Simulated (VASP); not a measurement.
# Cu2Te (P6/mmm) in VASP: a series of runs, part 2 of 2

VASP 6.6.1.

## Step 3: Single point, BLYP+D3(BJ)

This run uses another cell than the first one, of 20.92 Å³/atom.

Contents of INCAR:

```
PREC = Accurate
ENCUT = 520
EDIFF = 1E-7
ISMEAR = -1
SIGMA = 0.02
LREAL = False
LASPH = True
NELM = 60
ALGO = Normal
ISIF = 2
LWAVE = False
LCHARG = True
GGA = B5
ALDAX = 1.0
AGGAX = 1.0
AGGAC = 1.0
ALDAC = 0.0
IVDW = 12
VDW_S6 = 1.0
VDW_S8 = 2.6996
VDW_A1 = 0.4298
VDW_A2 = 4.2359
LELF = True
LVHAR = True
NBANDS = 37
```

Contents of KPOINTS:

```
Automatic mesh
0
Gamma
  5 5 2
```

Contents of POSCAR:

```
Cu2Te
1.0
    4.1999620338      0.0000000000      0.0000000000
   -2.0999810169      3.6372738162      0.0000000000
    0.0000000000      0.0000000000      8.2174609297
Cu Te
4 2
Direct
    0.6666666667      0.3333333333      0.1496045255
    0.3333333333      0.6666666667      0.1496045255
    0.3333333333      0.6666666667      0.8503954745
    0.6666666667      0.3333333333      0.8503954745
    0.0000000000      0.0000000000      0.2857530740
    0.0000000000      0.0000000000      0.7142469260
```

Potentials or basis: VASP PAW PBE potentials, release 64 (Cu, Te).

Launch:

```
> cat potpaw_PBE.64/Cu/POTCAR potpaw_PBE.64/Te/POTCAR > POTCAR
> mpirun -np 1 vasp_std > vasp.out
```

Run time: 93 s. Hardware: 1 thread of Intel Xeon Platinum 8259CL at 2.50GHz (Skylake/Cascade Lake), shared host; peak memory 0.26 GiB.

It converged, with:

```
Free energy                : -22.3604 eV
Pressure                   : 0.4 GPa
Largest force              : 0.008 eV/Å
Band gap on the k mesh     : zero (bands 28 and 29 overlap by 1.01 eV)
Dispersion energy per atom : -0.998 eV
```

Forces on the atoms (eV/Å):
```
Cu   0.000  0.000  0.008
Cu   0.000  0.000  0.008
Cu   0.000  0.000 -0.008
Cu   0.000  0.000 -0.008
Te   0.000  0.000  0.003
Te   0.000  0.000 -0.003
```

Stress tensor (GPa, compression positive):
```
0.40 0.00 0.00
0.00 0.40 0.00
0.00 0.00 0.26
```

Levels at points of the mesh, in eV from the Fermi level:
```
           k point  band 26  band 27  band 28  band 29  band 30  band 31
(0.00, 0.00, 0.00)     0.36     0.36     0.74     0.74     2.25     2.33
(0.00, 0.00, 0.50)     0.44     0.65     0.65     1.55     1.66     2.98
```

Caveat: the k points lie up to 0.38 Å⁻¹ apart, too coarse for converged energies and pressures of a metal; the PAW data sets were made with another functional, which shifts forces and pressure a little; spin-orbit coupling is left out, which moves the levels of the heavy elements.

## Step 4: Single point, PBEsol

This run uses another cell than the first one, of 22.38 Å³/atom.

Contents of INCAR:

```
SYSTEM = Cu2Te
PREC = Accurate ; ENCUT = 520
EDIFF = 1E-7 ; ISMEAR = -1
SIGMA = 0.02 ; LREAL = .FALSE.
LASPH = .TRUE. ; NELM = 60
ALGO = Normal ; ISIF = 2
LWAVE = .FALSE. ; LCHARG = .FALSE.
GGA = PS ; NBANDS = 37
```

Contents of KPOINTS:

```
regular mesh
0
G
  5 5 2
  0 0 0
```

Contents of POSCAR:

```
Cu2Te
1.0
    4.2253203099      0.0000000000      0.0000000000
   -2.1126601549      3.6592347275      0.0000000000
    0.0000000000      0.0000000000      8.6843569968
Cu Te
4 2
Direct
    0.6666666667      0.3333333333      0.1460412019
    0.3333333333      0.6666666667      0.1460412019
    0.3333333333      0.6666666667      0.8539587981
    0.6666666667      0.3333333333      0.8539587981
    0.0000000000      0.0000000000      0.2588683680
    0.0000000000      0.0000000000      0.7411316320
```

Launch:

```
> cat potpaw_PBE.64/Cu/POTCAR potpaw_PBE.64/Te/POTCAR > POTCAR
> mpirun -np 1 vasp_std > vasp.out
```

It took 64 s on 1 thread of Intel Xeon Platinum 8259CL at 2.50GHz (Skylake/Cascade Lake), shared host; peak memory 0.26 GiB.

The run converged. Its results:

```
Free energy            : -23.4311 eV
Pressure               : 0.2 GPa
Largest force          : 0.029 eV/Å
Band gap on the k mesh : zero (bands 28 and 29 overlap by 0.76 eV)
```

Forces in eV/Å, atoms in the order of the input:
```
Cu   0.000  0.000 -0.015
Cu   0.000  0.000 -0.015
Cu   0.000  0.000  0.015
Cu   0.000  0.000  0.015
Te   0.000  0.000  0.029
Te   0.000  0.000 -0.029
```

Stress tensor (GPa, compression positive):
```
0.33 0.00 0.00
0.00 0.33 0.00
0.00 0.00 0.07
```

Levels at points of the mesh, in eV from the Fermi level:
| k point | band 24 | band 25 | band 26 | band 27 | band 28 | band 29 | band 30 | band 31 | band 32 | band 33 |
| --- | --- | --- | --- | --- | --- | --- | --- | --- | --- | --- |
| (0.00, 0.00, 0.00) | -0.87 | 0.00 | 0.42 | 0.42 | 0.60 | 0.60 | 1.67 | 2.08 | 2.83 | 2.83 |
| (0.00, 0.00, 0.50) | -1.51 | 0.51 | 0.51 | 0.51 | 0.51 | 0.95 | 1.32 | 2.58 | 2.86 | 2.86 |

Caveat: the k points lie up to 0.36 Å⁻¹ apart, too coarse for converged energies and pressures of a metal; the PAW data sets were made with another functional, which shifts forces and pressure a little; spin-orbit coupling is left out, which moves the levels of the heavy elements; this functional lacks dispersion, which binds layers or chains, so the pressure and a relaxed spacing across them are unreliable.

## Step 5: Relaxation of cell and atoms, LDA

This run uses another cell than the first one, of 22.79 Å³/atom.

Contents of INCAR:

```
ALGO = Normal
EDIFF = 1E-6
EDIFFG = -0.05
ENCUT = 600
GGA = CA
IBRION = 2
ISIF = 3
ISMEAR = -1
LASPH = True
LCHARG = False
LREAL = False
LWAVE = False
NELM = 80
NSW = 80
PREC = Accurate
SIGMA = 0.02
```

Contents of KPOINTS:

```
k-points
0
Gamma
  5 5 2
```

Contents of POSCAR:

```
Cu2Te
1.0
    4.3040140000      0.0000000000      0.0000000000
   -2.1520070000      3.7273854622      0.0000000000
    0.0000000000      0.0000000000      8.5234770000
Cu Te
4 2
Direct
    0.6666666667      0.3333333333      0.1519500000
    0.3333333333      0.6666666667      0.1519500000
    0.3333333333      0.6666666667      0.8480500000
    0.6666666667      0.3333333333      0.8480500000
    0.0000000000      0.0000000000      0.2661900000
    0.0000000000      0.0000000000      0.7338100000
```

Potentials or basis: VASP PAW LDA potentials, release 64 (Cu, Te).

Launch:

```
> cat potpaw_LDA.64/Cu/POTCAR potpaw_LDA.64/Te/POTCAR > POTCAR
> mpirun -np 1 vasp_std > vasp.out
```

It took 5.9 min on 1 thread of Intel Xeon Platinum 8259CL at 2.50GHz (Skylake/Cascade Lake), shared host; peak memory 0.27 GiB.

The run converged. Its results:

- Free energy: -25.4720 eV
- Relaxed volume: 21.11 Å³/atom
- Relaxed cell: a = 4.182 Å, b = 4.182 Å, c = 8.362 Å, α = 90.00°, β = 90.00°, γ = 120.00°
- Space group after relaxing (to 0.1 Å): P6/mmm (No. 191)
- Energy gained by relaxing: 32.5 meV/atom
- Ionic steps: 9
- Pressure after relaxing: -0.1 GPa
- Largest force after relaxing: 0.045 eV/Å
- Band gap on the k mesh: zero (bands 28 and 29 overlap by 0.94 eV)

Forces in eV/Å, atoms in the order of the input:
```
Cu   0.000  0.000 -0.038
Cu   0.000  0.000 -0.038
Cu   0.000  0.000  0.038
Cu   0.000  0.000  0.038
Te   0.000  0.000  0.045
Te   0.000  0.000 -0.045
```

Stress tensor (GPa, compression positive):
```
-0.33  0.00  0.00
 0.00 -0.33  0.00
 0.00  0.00  0.24
```

Step by step:
| step | energy change (eV) | largest force (eV/Å) | pressure (GPa) | volume (Å³) |
| --- | --- | --- | --- | --- |
| 1 | 0.0000 | 0.4630 | -5.28 | 136.74 |
| 2 | -0.0884 | 0.5475 | 4.35 | 122.38 |
| 3 | -0.1820 | 0.1646 | -0.17 | 128.04 |
| 4 | -0.1820 | 0.1683 | -0.05 | 127.87 |
| 5 | -0.1880 | 0.1257 | 0.09 | 127.35 |
| 6 | -0.1912 | 0.0868 | 0.10 | 126.89 |
| 7 | -0.1911 | 0.1011 | 0.12 | 125.96 |
| 8 | -0.1923 | 0.0779 | 0.14 | 126.46 |
| 9 | -0.1948 | 0.0454 | -0.14 | 126.69 |

Final structure:
```
CELL_PARAMETERS angstrom
4.18246 0.00000 0.00000
-2.09123 3.62212 0.00000
0.00000 0.00000 8.36244
ATOMIC_POSITIONS crystal
Cu 0.66667 0.33333 0.14877
Cu 0.33333 0.66667 0.14877
Cu 0.33333 0.66667 0.85123
Cu 0.66667 0.33333 0.85123
Te 0.00000 0.00000 0.26573
Te 0.00000 0.00000 0.73427
```

Levels at points of the mesh, in eV from the Fermi level:
```csv
k point,band 24,band 25,band 26,band 27,band 28,band 29,band 30,band 31,band 32,band 33
"(0.00, 0.00, 0.00)",-0.65,0.00,0.51,0.51,0.75,0.75,1.90,2.16,2.93,2.93
"(0.00, 0.00, 0.50)",-1.56,0.60,0.60,0.65,0.65,1.19,1.47,2.86,2.97,2.97
```

Caveat: the k points lie up to 0.38 Å⁻¹ apart in the final cell, too coarse for converged energies and pressures of a metal; spin-orbit coupling is left out, which moves the levels of the heavy elements; the relaxation stopped at a loose force limit of 0.05 eV/Å, so its end isn't a converged minimum.

## Step 6: Overview

| task | level | potentials or basis | cell | cutoff (eV) | gap on the mesh (eV) | pressure (GPa) | largest force (eV/Å) |
| --- | --- | --- | --- | --- | --- | --- | --- |
| single point | LDA | VASP PAW LDA potentials, release 64 (Cu, Te) | a = 4.149, b = 4.149, c = 8.387 Å, angles 90.0, 90.0, 120.0°, 6 atoms, atomic positions A | 520 | none | 0.3 | 0.02 |
| single point | BLYP+D3(BJ) | VASP PAW PBE potentials, release 64 (Cu, Te) | a = 4.200, b = 4.200, c = 8.217 Å, angles 90.0, 90.0, 120.0°, 6 atoms, atomic positions B | 520 | none | 0.4 | 0.01 |
| single point | PBEsol | VASP PAW PBE potentials, release 64 (Cu, Te) | a = 4.225, b = 4.225, c = 8.684 Å, angles 90.0, 90.0, 120.0°, 6 atoms, atomic positions C | 520 | none | 0.2 | 0.03 |
| relaxation of cell and atoms | LDA | VASP PAW LDA potentials, release 64 (Cu, Te) | relaxed from a = 4.304, b = 4.304, c = 8.523 Å, angles 90.0, 90.0, 120.0°, 6 atoms, atomic positions D | 600 | none | -0.1 | 0.05 |

Alike in all rows: no spin polarisation; k mesh 5 × 5 × 2; smearing fermi-dirac 0.02 eV.

Caveats: all runs use coarse meshes; spin-orbit coupling is left out, which moves the levels of the heavy elements; the PAW data sets were made with another functional, which shifts forces and pressure a little (at least some runs); this functional lacks dispersion, which binds layers or chains, so the pressure and a relaxed spacing across them are unreliable (at least some runs); the relaxation stopped at a loose force limit of 0.05 eV/Å, so its end isn't a converged minimum (at least some runs).

Absolute energies hang on the potentials; compare differences alone.
